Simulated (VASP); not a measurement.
# LaBi (Fm-3m) in VASP: further runs, part 2 of 2

VASP 6.6.1. The steps go on from the part before.

## Step 3: Single point, PBEsol (38.76 Å³/atom)

This run uses another cell than the first one, of 38.76 Å³/atom.

File INCAR:

```
SYSTEM = LaBi
PREC = Accurate ; ENCUT = 520
EDIFF = 1E-7 ; ISMEAR = 0
SIGMA = 0.1 ; LREAL = .False.
LASPH = .True. ; NELM = 100
ALGO = Normal ; ISIF = 2
LWAVE = .False. ; LCHARG = .True.
GGA = PS ; LELF = .True.
LVHAR = .True. ; NBANDS = 20
```

File KPOINTS:

```
regular mesh
0
Gamma
  12 12 12
  0 0 0
```

File POSCAR:

```
LaBi
1.0
    0.0000000000      3.3842554174      3.3842554174
    3.3842554174      0.0000000000      3.3842554174
    3.3842554174      3.3842554174      0.0000000000
La Bi
1 1
Direct
    0.0000000000      0.0000000000      0.0000000000
    0.5000000000      0.5000000000      0.5000000000
```

Potentials or basis: VASP PAW PBE potentials, release 64 (La, Bi_d).

Launch:

```
$ cat potpaw_PBE.64/La/POTCAR potpaw_PBE.64/Bi_d/POTCAR > POTCAR
$ mpirun -np 1 vasp_std > vasp.out
```

OUTCAR:

```text
SYSTEM = LaBi
   PREC = Accurate
   ENCUT = 520
   EDIFF = 1E-7
   ISMEAR = 0
   LREAL = .False.
   LASPH = .True.
   NELM = 100
   ISIF = 2
   GGA = PS

 ion  position               nearest neighbor table
   1  0.000  0.000  0.000-   2 3.38   2 3.38   2 3.38   2 3.38   2 3.38   2 3.38
   2  0.500  0.500  0.500-   1 3.38   1 3.38   1 3.38   1 3.38   1 3.38   1 3.38

  LATTYP: Found a face centered cubic cell.
 ALAT       =     6.7685108348

  Lattice vectors:

 A1 = (   0.0000000000,   3.3842554174,   3.3842554174)
 A2 = (   3.3842554174,   0.0000000000,   3.3842554174)
 A3 = (   3.3842554174,   3.3842554174,   0.0000000000)

Analysis of symmetry for initial positions (statically):
=====================================================================
 Subroutine PRICEL returns:
 Original cell was already a primitive cell.

 Routine SETGRP: Setting up the symmetry group for a
 face centered cubic supercell.

 Subroutine GETGRP returns: Found 48 space group operations
 (whereof 48 operations were pure point group operations)
 out of a pool of 48 trial point group operations.

The static configuration has the point symmetry O_h .

Analysis of symmetry for dynamics (positions and initial velocities):
=====================================================================
 Subroutine PRICEL returns:
 Original cell was already a primitive cell.

 Routine SETGRP: Setting up the symmetry group for a
 face centered cubic supercell.

 Subroutine GETGRP returns: Found 48 space group operations
 (whereof 48 operations were pure point group operations)
 out of a pool of 48 trial point group operations.

The dynamic configuration has the point symmetry O_h .

 Subroutine INISYM returns: Found 48 space group operations
 (whereof 48 operations are pure point group operations),
 and found     1 'primitive' translations

----------------------------------------------------------------------------------------

                                     Primitive cell

  volume of cell :      77.5210

  direct lattice vectors                    reciprocal lattice vectors
     0.000000000  3.384255417  3.384255417    -0.147742986  0.147742986  0.147742986
     3.384255417  0.000000000  3.384255417     0.147742986 -0.147742986  0.147742986
     3.384255417  3.384255417  0.000000000     0.147742986  0.147742986 -0.147742986

  length of vectors
     4.786059910  4.786059910  4.786059910     0.255898358  0.255898358  0.255898358

  position of ions in fractional coordinates (direct lattice)
     0.000000000  0.000000000  0.000000000
     0.500000000  0.500000000  0.500000000

  ion indices of the primitive-cell ions
   primitive index   ion index
                 1           1
                 2           2

----------------------------------------------------------------------------------------

 KPOINTS: regular mesh

Automatic generation of k-mesh.
 Grid dimensions read from file:
 generate k-points for:   12   12   12

 Generating k-lattice:

  Cartesian coordinates                     Fractional coordinates (reciprocal lattice)
    -0.012311915  0.012311915  0.012311915     0.083333333  0.000000000  0.000000000
     0.012311915 -0.012311915  0.012311915     0.000000000  0.083333333  0.000000000
     0.012311915  0.012311915 -0.012311915     0.000000000  0.000000000  0.083333333

  Length of vectors
     0.021324863  0.021324863  0.021324863

  Shift w.r.t. Gamma in fractional coordinates (k-lattice)
     0.000000000  0.000000000  0.000000000

 Subroutine IBZKPT returns following result:
 ===========================================

 Found     72 irreducible k-points:

 Following reciprocal coordinates:
            Coordinates               Weight
  0.000000  0.000000  0.000000      1.000000
  0.083333  0.000000  0.000000      8.000000
  0.166667  0.000000  0.000000      8.000000
  0.250000  0.000000  0.000000      8.000000
  0.333333  0.000000  0.000000      8.000000
  0.416667  0.000000  0.000000      8.000000
[... 16 lines left out ...]
  0.500000  0.166667  0.000000     24.000000
 -0.416667  0.166667  0.000000     24.000000
 [... further k-points ...]
   k-points           NKPTS =     72   k-points in BZ     NKDIM =     72   number of bands    NBANDS=     20
   number of dos      NEDOS =    301   number of ions     NIONS =      2
   total plane-waves  NPLWV =  46656
   dimension x,y,z NGX =    36 NGY =   36 NGZ =   36
   dimension x,y,z NGXF=    72 NGYF=   72 NGZF=   72
   ions per type =               1   1
   NGX,Y,Z   is equivalent  to a cutoff of  12.50, 12.50, 12.50 a.u.
   NGXF,Y,Z  is equivalent  to a cutoff of  25.01, 25.01, 25.01 a.u.
 SYSTEM =  LaBi
   PREC   = accura    normal or accurate (medium, high low for compatibility)
   ISTART =      0    job   : 0-new  1-cont  2-samecut
   ICHARG =      2    charge: 1-file 2-atom 10-const
   ISPIN  =      1    spin polarized calculation?
   LNONCOLLINEAR =      F non collinear calculations
   LSORBIT =      F    spin-orbit coupling
   LASPH  =      T    aspherical Exc in radial PAW
   ENCUT  =  520.0 eV  38.22 Ry    6.18 a.u.   8.90  8.90  8.90*2*pi/ulx,y,z
   NELM   =    100;   NELMIN=  2; NELMDL= -5     # of ELM steps
   EDIFF  = 0.1E-06   stopping-criterion for ELM
   LREAL  =      F    real-space projection
   EDIFFG = 0.1E-05   stopping-criterion for IOM
   NSW    =      0    number of steps for IOM
   IBRION =     -1    ionic relax: 0-MD 1-quasi-New 2-CG
   NFREE  =      0    steps in history (QN), initial steepest desc. (CG)
   ISIF   =      2    stress and relaxation
   ISYM   =      2    0-nonsym 1-usesym 2-fastsym
   POTIM  = 0.5000    time-step for ionic-motion
   TEBEG  =    0.0;   TEEND  =   0.0 temperature during run
   PSTRESS=    0.0 pullay stress
   NELECT =      26.0000    total number of electrons
   NUPDOWN=      -1.0000    fix difference up-down
   EMIN   =  10.00;   EMAX   =-10.00  energy-range for DOS
   EFERMI =   0.00;   METHOD = LEGACY
   ISMEAR =     0;   SIGMA  =   0.10  broadening in eV -4-tet -1-fermi 0-gaus
   EFERMI_NEDOS =   21; number of points for ismear=-14 and -15
   IALGO  =     38    algorithm
   IMIX   =      4    mixing-type and parameters
     AMIX     =   0.40;   BMIX     =  1.00
     AMIX_MAG =   1.60;   BMIX_MAG =  1.00
  volume/ion in A,a.u.               =      38.76       261.57
  Fermi-wavevector in a.u.,A,eV,Ry     =   1.137434  2.149438 17.602616  1.293756
  Thomas-Fermi vector in A             =   2.274139
   LORBIT       =      0    0 simple, 1 ext, 2 COOP (PROOUT), +10 PAW based schemes
   GGA     = PS    functional components
   LHFCALC =     F    Hartree Fock is set to
   AEXX    =    0.0000 exact exchange contribution
   IVDW    =     0    specifies the selected vdW correction
   LEPSILON=     F    determine dielectric tensor
   LRPA    =     F    only Hartree local field effects (RPA)
 non-spin polarized calculation
 Gauss-broadening in eV      SIGMA  =   0.10
  energy-cutoff  :      520.00
  volume of cell :       77.52
 maximum number of plane-waves:      2120
   NGX = 17   NGY = 17   NGZ = 17

 number of electron      26.0000000 magnetization

 Free energy of the ion-electron system (eV)
  ---------------------------------------------------
  ext. energy  EPLUGINS =         0.00000000
  ---------------------------------------------------
  free energy    TOTEN  =       -11.67956600 eV

  energy without entropy =      -11.67847757  energy(sigma->0) =      -11.67902179

 E-fermi :   6.0139     XC(G=0):  -9.3249

 val. band max:        6.0102515525   @ k =   0.0833   0.0833   0.0000
 cond. band min:       6.0544205623   @ k =   0.3333   0.3333   0.0000
 fundamental gap:      0.0441690097
 Fermi energy:         6.0138684068

 k-point     1 :       0.0000    0.0000    0.0000
  band No.  band energies     occupation
      1     -27.0175      2.00000
      2     -15.5966      2.00000
      3     -15.5966      2.00000
      4     -15.5555      2.00000
      5     -15.5555      2.00000
      6     -15.5555      2.00000
[... 12 lines left out ...]
     19       7.8590      0.00000
     20       7.8592      0.00000
[... 507 lines left out ...]
 k-point    24 :      -0.4167    0.1667    0.0000
  band No.  band energies     occupation
      1     -27.0071      2.00000
      2     -15.6078      2.00000
      3     -15.6029      2.00000
      4     -15.5542      2.00000
      5     -15.5517      2.00000
      6     -15.5506      2.00000
[... 12 lines left out ...]
     19       7.8303      0.00000
     20       7.8565      0.00000

 [... further k-points ...]

------------------------ aborting loop because EDIFF is reached ----------------------------------------

  FORCE on cell =-STRESS in cart. coord.  units (eV):
  Direction    XX          YY          ZZ          XY          YZ          ZX
  --------------------------------------------------------------------------------------
  -------------------------------------------------------------------------------------
  Total       -2.0228316     -2.0228316     -2.0228316      0.0000000      0.0000000      0.0000000
  in kB      -41.8071850    -41.8071850    -41.8071850      0.0000000      0.0000000      0.0000000
  external PRESSURE =     -41.8071850 kB  Pullay stress =       0.0000000 kB

 VOLUME and BASIS-vectors are now :
 -----------------------------------------------------------------------------
  energy-cutoff  :      520.00
  volume of cell :       77.52
      direct lattice vectors                 reciprocal lattice vectors
     0.000000000  3.384255417  3.384255417    -0.147742986  0.147742986  0.147742986
     3.384255417  0.000000000  3.384255417     0.147742986 -0.147742986  0.147742986
     3.384255417  3.384255417  0.000000000     0.147742986  0.147742986 -0.147742986

 POSITION                                       TOTAL-FORCE (eV/Angst)
 -----------------------------------------------------------------------------------
      0.00000      0.00000      0.00000        -0.000000      0.000000     -0.000000
      3.38426      3.38426      3.38426         0.000000     -0.000000      0.000000
 -----------------------------------------------------------------------------------
    total drift:                                0.000000      0.000000      0.000000

  FREE ENERGIE OF THE ION-ELECTRON SYSTEM (eV)
  ---------------------------------------------------
  free  energy   TOTEN  =       -11.6795660044 eV

  energy  without entropy=      -11.6784775723  energy(sigma->0) =      -11.67902179
```

stdout:

```text
POSCAR found type information on POSCAR LaBi
 POSCAR found :  2 types and       2 ions
 scaLAPACK will be used
 -----------------------------------------------------------------------------
|                                                                             |
|                                                                             |
|     You enforced a specific xc type in the INCAR file but a different       |
|     I HOPE YOU KNOW WHAT YOU ARE DOING!                                     |
|                                                                             |
 -----------------------------------------------------------------------------

 LDA part: xc-table for (Slater+PW92), standard interpolation
 POSCAR, INCAR and KPOINTS ok, starting setup
 FFT: planning ... GRIDC
 FFT: planning ... GRID_SOFT
 FFT: planning ... GRID
 WAVECAR not read
 entering main loop
```

It took 75 s on 1 thread of Intel Xeon Platinum 8488C (Sapphire Rapids), shared host; peak memory 0.3 GiB.

Results:

```yaml
Free_energy: -11.6796 eV
Pressure: -4.2 GPa
Band_gap_on_the_k_mesh: zero (bands 13 and 14 overlap by 0.34 eV)
```

Levels at points of the mesh, in eV from the Fermi level:
| k point | band 11 | band 12 | band 13 | band 14 | band 15 | band 16 |
| --- | --- | --- | --- | --- | --- | --- |
| (0.00, 0.00, 0.00) | 0.15 | 0.15 | 0.15 | 1.13 | 1.13 | 1.13 |
| (0.50, 0.00, 0.00) | -3.14 | -1.56 | -1.56 | 1.49 | 1.65 | 1.65 |
| (0.50, 0.50, 0.00) | -1.69 | -0.40 | -0.40 | -0.19 | 1.68 | 1.71 |

Caveat: the cell stands under tension; the PAW data sets were made with another functional, which shifts forces and pressure a little; spin-orbit coupling is left out, which moves the levels of the heavy elements.

The gap in the log of VASP goes by the Fermi energy; the results here count the filled bands.